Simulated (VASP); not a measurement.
# LiH (Fm-3m) in VASP: notebook

LiH is run at these levels: PBE; tasks: single point, relaxation of cell and atoms.

All numbers are computed with VASP 6.6.1; they aren't measurements. Logs are shortened: lines on timing, memory, paths and dates and some standing lists are left out, and cuts for length are marked.

## 1. The cell of the first run

It takes space group Fm-3m (No. 225, cubic). The conventional cell has a = 4.007 Å, b = 4.007 Å, c = 4.007 Å, α = 90.00°, β = 90.00°, γ = 90.00°. Within 2.7 Å of Li (site symmetry m-3m) lie 6 H at 2.00 Å. Within 2.7 Å of H (site symmetry m-3m) lie 6 Li at 2.00 Å.

## 2. Single point, PBE

INCAR

```
PREC = Accurate
ENCUT = 520
EDIFF = 1E-6
ISMEAR = 0
SIGMA = 0.02
LREAL = F
LASPH = T
NELM = 80
ALGO = Normal
ISIF = 2
LWAVE = F
LCHARG = T
GGA = PE
LELF = T
LVHAR = T
NBANDS = 9
```

KPOINTS

```
regular mesh
0
Gamma
  8 8 8
```

POSCAR

```
LiH
1.0
   -2.0034511109      0.0000000000      2.0034511109
    0.0000000000      2.0034511109      2.0034511109
   -2.0034511109      2.0034511109      0.0000000000
Li H
1 1
Direct
    0.0000000000      0.0000000000      0.0000000000
    0.5000000000      0.5000000000      0.5000000000
```

Potentials or basis: VASP PAW PBE potentials, release 64 (Li_sv, H).

Started as:

```
$ cat potpaw_PBE.64/Li_sv/POTCAR potpaw_PBE.64/H/POTCAR > POTCAR
$ mpirun -np 1 vasp_std > vasp.out
```

OUTCAR:

```text
PREC = Accurate
   ENCUT = 520
   EDIFF = 1E-6
   ISMEAR = 0
   LREAL = F
   LASPH = T
   NELM = 80
   ISIF = 2
   GGA = PE

 ion  position               nearest neighbor table
   1  0.000  0.000  0.000-
   2  0.500  0.500  0.500-

  LATTYP: Found a face centered cubic cell.
 ALAT       =     4.0069022218

  Lattice vectors:

 A1 = (  -2.0034511109,   0.0000000000,   2.0034511109)
 A2 = (   0.0000000000,   2.0034511109,   2.0034511109)
 A3 = (  -2.0034511109,   2.0034511109,   0.0000000000)

Analysis of symmetry for initial positions (statically):
=====================================================================
 Subroutine PRICEL returns:
 Original cell was already a primitive cell.

 Routine SETGRP: Setting up the symmetry group for a
 face centered cubic supercell.

 Subroutine GETGRP returns: Found 48 space group operations
 (whereof 48 operations were pure point group operations)
 out of a pool of 48 trial point group operations.

The static configuration has the point symmetry O_h .

Analysis of symmetry for dynamics (positions and initial velocities):
=====================================================================
 Subroutine PRICEL returns:
 Original cell was already a primitive cell.

 Routine SETGRP: Setting up the symmetry group for a
 face centered cubic supercell.

 Subroutine GETGRP returns: Found 48 space group operations
 (whereof 48 operations were pure point group operations)
 out of a pool of 48 trial point group operations.

The dynamic configuration has the point symmetry O_h .

 Subroutine INISYM returns: Found 48 space group operations
 (whereof 48 operations are pure point group operations),
 and found     1 'primitive' translations

----------------------------------------------------------------------------------------

                                     Primitive cell

  volume of cell :      16.0830

  direct lattice vectors                    reciprocal lattice vectors
    -2.003451111  0.000000000  2.003451111    -0.249569354 -0.249569354  0.249569354
     0.000000000  2.003451111  2.003451111     0.249569354  0.249569354  0.249569354
    -2.003451111  2.003451111  0.000000000    -0.249569354  0.249569354 -0.249569354

  length of vectors
     2.833307733  2.833307733  2.833307733     0.432266802  0.432266802  0.432266802

  position of ions in fractional coordinates (direct lattice)
     0.000000000  0.000000000  0.000000000
     0.500000000  0.500000000  0.500000000

  ion indices of the primitive-cell ions
   primitive index   ion index
                 1           1
                 2           2

----------------------------------------------------------------------------------------

 KPOINTS: regular mesh

Automatic generation of k-mesh.
 Grid dimensions read from file:
 generate k-points for:    8    8    8

 Generating k-lattice:

  Cartesian coordinates                     Fractional coordinates (reciprocal lattice)
    -0.031196169 -0.031196169  0.031196169     0.125000000  0.000000000  0.000000000
     0.031196169  0.031196169  0.031196169     0.000000000  0.125000000  0.000000000
    -0.031196169  0.031196169 -0.031196169     0.000000000  0.000000000  0.125000000

  Length of vectors
     0.054033350  0.054033350  0.054033350

  Shift w.r.t. Gamma in fractional coordinates (k-lattice)
     0.000000000  0.000000000  0.000000000

 Subroutine IBZKPT returns following result:
 ===========================================

 Found     29 irreducible k-points:

 Following reciprocal coordinates:
            Coordinates               Weight
  0.000000  0.000000  0.000000      1.000000
  0.125000  0.000000  0.000000      8.000000
  0.250000  0.000000  0.000000      8.000000
  0.375000  0.000000  0.000000      8.000000
  0.500000  0.000000  0.000000      4.000000
  0.125000  0.125000  0.000000      6.000000
[... 16 lines left out ...]
  0.500000  0.250000  0.125000     48.000000
 -0.375000  0.250000  0.125000     24.000000
 [... further k-points ...]
   k-points           NKPTS =     29   k-points in BZ     NKDIM =     29   number of bands    NBANDS=      9
   number of dos      NEDOS =    301   number of ions     NIONS =      2
   total plane-waves  NPLWV =  13824
   dimension x,y,z NGX =    24 NGY =   24 NGZ =   24
   dimension x,y,z NGXF=    48 NGYF=   48 NGZF=   48
   ions per type =               1   1
   NGX,Y,Z   is equivalent  to a cutoff of  14.08, 14.08, 14.08 a.u.
   NGXF,Y,Z  is equivalent  to a cutoff of  28.16, 28.16, 28.16 a.u.
 SYSTEM =  unknown system
   PREC   = accura    normal or accurate (medium, high low for compatibility)
   ISTART =      0    job   : 0-new  1-cont  2-samecut
   ICHARG =      2    charge: 1-file 2-atom 10-const
   ISPIN  =      1    spin polarized calculation?
   LNONCOLLINEAR =      F non collinear calculations
   LSORBIT =      F    spin-orbit coupling
   LASPH  =      T    aspherical Exc in radial PAW
   ENCUT  =  520.0 eV  38.22 Ry    6.18 a.u.   5.27  5.27  5.27*2*pi/ulx,y,z
   NELM   =     80;   NELMIN=  2; NELMDL= -5     # of ELM steps
   EDIFF  = 0.1E-05   stopping-criterion for ELM
   LREAL  =      F    real-space projection
[... 7 lines left out ...]
   TEBEG  =    0.0;   TEEND  =   0.0 temperature during run
   PSTRESS=    0.0 pullay stress
   NELECT =       4.0000    total number of electrons
   NUPDOWN=      -1.0000    fix difference up-down
   EMIN   =  10.00;   EMAX   =-10.00  energy-range for DOS
   EFERMI =   0.00;   METHOD = LEGACY
   ISMEAR =     0;   SIGMA  =   0.02  broadening in eV -4-tet -1-fermi 0-gaus
   EFERMI_NEDOS =   21; number of points for ismear=-14 and -15
   IALGO  =     38    algorithm
   IMIX   =      4    mixing-type and parameters
     AMIX     =   0.40;   BMIX     =  1.00
     AMIX_MAG =   1.60;   BMIX_MAG =  1.00
  volume/ion in A,a.u.               =       8.04        54.27
  Fermi-wavevector in a.u.,A,eV,Ry     =   1.029531  1.945531 14.421278  1.059934
  Thomas-Fermi vector in A             =   2.163583
   LORBIT       =      0    0 simple, 1 ext, 2 COOP (PROOUT), +10 PAW based schemes
   GGA     = PE    functional components
   LHFCALC =     F    Hartree Fock is set to
   AEXX    =    0.0000 exact exchange contribution
   IVDW    =     0    specifies the selected vdW correction
   LEPSILON=     F    determine dielectric tensor
   LRPA    =     F    only Hartree local field effects (RPA)
 non-spin polarized calculation
 Gauss-broadening in eV      SIGMA  =   0.02
  energy-cutoff  :      520.00
  volume of cell :       16.08
 maximum number of plane-waves:       445
 NGX is ok and might be reduce to    24
   NGX = 11   NGY = 11   NGZ = 11

 number of electron       3.9999995 magnetization

 Free energy of the ion-electron system (eV)
  ---------------------------------------------------
  ext. energy  EPLUGINS =         0.00000000
  ---------------------------------------------------
  free energy    TOTEN  =        -6.12692675 eV

  energy without entropy =       -6.12692675  energy(sigma->0) =       -6.12692675

 E-fermi :   0.3569     XC(G=0):  -8.5154

 val. band max:        0.0972441657   @ k =   0.5000   0.5000   0.0000
 cond. band min:       3.0754160739   @ k =   0.5000   0.5000   0.0000
 fundamental gap:      2.9781719082
 Fermi energy:         0.3569436510

 k-point     1 :       0.0000    0.0000    0.0000
  band No.  band energies     occupation
      1     -44.1928      2.00000
      2      -5.3407      2.00000
      3      16.2086      0.00000
      4      18.0006      0.00000
      5      18.0006      0.00000
      6      18.0006      0.00000
      7      22.7184      0.00000
      8      22.7184      0.00000
      9      22.7184      0.00000

 k-point     2 :       0.1250    0.0000    0.0000
  band No.  band energies     occupation
      1     -44.1861      2.00000
      2      -5.0651      2.00000
      3      13.9780      0.00000
      4      16.6711      0.00000
      5      17.4482      0.00000
      6      17.4482      0.00000
      7      22.2590      0.00000
      8      23.9055      0.00000
      9      23.9055      0.00000

 k-point     3 :       0.2500    0.0000    0.0000
  band No.  band energies     occupation
      1     -44.1696      2.00000
      2      -4.2759      2.00000
      3       9.8300      0.00000
      4      15.1743      0.00000
      5      16.7517      0.00000
      6      16.7517      0.00000
      7      22.2711      0.00000
      8      22.2711      0.00000
      9      23.7097      0.00000

 k-point     4 :       0.3750    0.0000    0.0000
  band No.  band energies     occupation
      1     -44.1531      2.00000
      2      -3.1787      2.00000
      3       6.4498      0.00000
      4      14.1366      0.00000
      5      16.5373      0.00000
      6      16.5373      0.00000
      7      20.0810      0.00000
      8      20.0810      0.00000
      9      25.9284      0.00000

 k-point     5 :       0.5000    0.0000    0.0000
  band No.  band energies     occupation
      1     -44.1464      2.00000
      2      -2.5347      2.00000
      3       5.0216      0.00000
      4      13.7695      0.00000
      5      16.6098      0.00000
      6      16.6098      0.00000
      7      19.1863      0.00000
      8      19.1863      0.00000
      9      27.4303      0.00000

 k-point     6 :       0.1250    0.1250    0.0000
  band No.  band energies     occupation
      1     -44.1839      2.00000
      2      -4.9666      2.00000
      3      14.3860      0.00000
      4      15.7665      0.00000
      5      15.7665      0.00000
      6      18.8520      0.00000
      7      19.3125      0.00000
      8      24.7930      0.00000
      9      25.8951      0.00000
[... 169 lines left out ...]
 k-point    21 :       0.5000    0.5000    0.0000
  band No.  band energies     occupation
      1     -44.1323      2.00000
      2       0.0972      2.00000
      3       3.0754      0.00000
      4      10.9177      0.00000
      5      10.9177      0.00000
      6      14.0825      0.00000
      7      17.3880      0.00000
      8      34.9013      0.00000
      9      34.9013      0.00000

 k-point    22 :       0.3750    0.2500    0.1250
  band No.  band energies     occupation
      1     -44.1576      2.00000
      2      -3.5043      2.00000
      3       9.6790      0.00000
      4      10.4268      0.00000
      5      14.3334      0.00000
      6      17.7696      0.00000
      7      20.2473      0.00000
      8      23.9273      0.00000
      9      27.7595      0.00000

 k-point    23 :       0.5000    0.2500    0.1250
  band No.  band energies     occupation
      1     -44.1445      2.00000
      2      -2.3354      2.00000
      3       6.6600      0.00000
      4       9.2441      0.00000
      5      13.6608      0.00000
      6      16.9393      0.00000
      7      22.4402      0.00000
      8      24.4780      0.00000
      9      27.2210      0.00000

 k-point    24 :      -0.3750    0.2500    0.1250
  band No.  band energies     occupation
      1     -44.1391      2.00000
      2      -1.6203      2.00000
      3       5.1894      0.00000
      4       8.9504      0.00000
      5      13.4111      0.00000
      6      16.5327      0.00000
      7      23.1835      0.00000
      8      26.2457      0.00000
      9      27.4589      0.00000

 [... further k-points ...]
[... 5 lines left out ...]
  --------------------------------------------------------------------------------------
  -------------------------------------------------------------------------------------
  Total       -0.0248995     -0.0248995     -0.0248995      0.0000000      0.0000000      0.0000000
  in kB       -2.4804769     -2.4804769     -2.4804769      0.0000000      0.0000000      0.0000000
  external PRESSURE =      -2.4804769 kB  Pullay stress =       0.0000000 kB

 VOLUME and BASIS-vectors are now :
 -----------------------------------------------------------------------------
  energy-cutoff  :      520.00
  volume of cell :       16.08
      direct lattice vectors                 reciprocal lattice vectors
    -2.003451111  0.000000000  2.003451111    -0.249569354 -0.249569354  0.249569354
     0.000000000  2.003451111  2.003451111     0.249569354  0.249569354  0.249569354
    -2.003451111  2.003451111  0.000000000    -0.249569354  0.249569354 -0.249569354

 POSITION                                       TOTAL-FORCE (eV/Angst)
 -----------------------------------------------------------------------------------
      0.00000      0.00000      0.00000        -0.000000     -0.000000     -0.000000
     -2.00345      2.00345      2.00345         0.000000      0.000000      0.000000
 -----------------------------------------------------------------------------------
    total drift:                                0.000000      0.000000     -0.000000

  FREE ENERGIE OF THE ION-ELECTRON SYSTEM (eV)
  ---------------------------------------------------
  free  energy   TOTEN  =        -6.1269267548 eV

  energy  without entropy=       -6.1269267548  energy(sigma->0) =       -6.12692675
```

Wall time 4.4 s (1 thread of Intel Xeon 8259CL, shared host); peak memory 0.13 GiB.

Results:

```yaml
Free_energy: -6.1269 eV
Band_gap_on_the_k_mesh: 2.98 eV
```

Caveat: the cutoff is under 1.25 times the usual one of these potentials, so pressure, stress and relaxed cells hold a basis-set (Pulay) error. A k mesh can miss the band edges.

## 3. Relaxation of cell and atoms, PBE

This run uses another cell than the first one, of 8.45 Å³/atom.

INCAR

```
SYSTEM = LiH
PREC = Accurate
ENCUT = 600
EDIFF = 1E-7
ISMEAR = 0
SIGMA = 0.02
LREAL = .FALSE.
LASPH = .TRUE.
NELM = 80
ALGO = Normal
ISIF = 3
LWAVE = .FALSE.
LCHARG = .FALSE.
GGA = PE
IBRION = 2
NSW = 100
EDIFFG = -0.005
```

KPOINTS

```
regular mesh
0
G
  8 8 8
  0 0 0
```

POSCAR

```
LiH
1.0
   -2.0367500000      0.0000000000      2.0367500000
    0.0000000000      2.0367500000      2.0367500000
   -2.0367500000      2.0367500000      0.0000000000
Li H
1 1
Direct
    0.0000000000      0.0000000000      0.0000000000
    0.5000000000      0.5000000000      0.5000000000
```

Potentials or basis: VASP PAW PBE potentials, release 64 (Li_sv, H).

Started as:

```
$ cat potpaw_PBE.64/Li_sv/POTCAR potpaw_PBE.64/H/POTCAR > POTCAR
$ mpirun -np 1 vasp_std > vasp.out
```

Run time: 7.1 s. Hardware: 1 thread of Intel Xeon 8259CL, shared host; peak memory 0.13 GiB.

Results (log left out):

```yaml
Free_energy: -6.1283 eV
Relaxed_volume: 7.98 Å³/atom
Relaxed_cell: a = 2.826 Å, b = 2.826 Å, c = 2.826 Å, α = 60.00°, β = 60.00°, γ = 60.00°
Space_group_after_relaxing_to_0.1_Å: Fm-3m (No. 225)
Energy_gained_by_relaxing: 2.8 meV/atom
Ionic_steps: 3
Pressure_after_relaxing: 0.0 GPa
Band_gap_on_the_k_mesh: 2.97 eV
```

Step by step:
```
step  energy change (eV)  largest force (eV/Å)  pressure (GPa)  volume (Å³)
   1              0.0000                0.0000           -1.85        16.90
   2             -0.0024                0.0000           -1.42        16.66
   3             -0.0055                0.0000            0.03        15.96
```

Final structure:
```
Li H
1.0
    -1.99841    0.00000    1.99841
     0.00000    1.99841    1.99841
    -1.99841    1.99841    0.00000
Li H
1 1
Cartesian
  0.0000 0.0000 0.0000
  -1.9984 1.9984 1.9984
```

Levels at points of the mesh, in eV from the valence-band top:
```
           k point  band 1  band 2  band 3  band 4  band 5  band 6
(0.00, 0.00, 0.00)  -44.28   -5.47   16.20   17.98   17.98   17.98
(0.50, 0.00, 0.00)  -44.23   -2.65    4.94   13.74   16.58   16.58
(0.50, 0.50, 0.00)  -44.22    0.00    2.97   10.86   10.86   14.03
```

Caveat: the cutoff is under 1.25 times the usual one of these potentials, so pressure, stress and relaxed cells hold a basis-set (Pulay) error. A k mesh can miss the band edges.
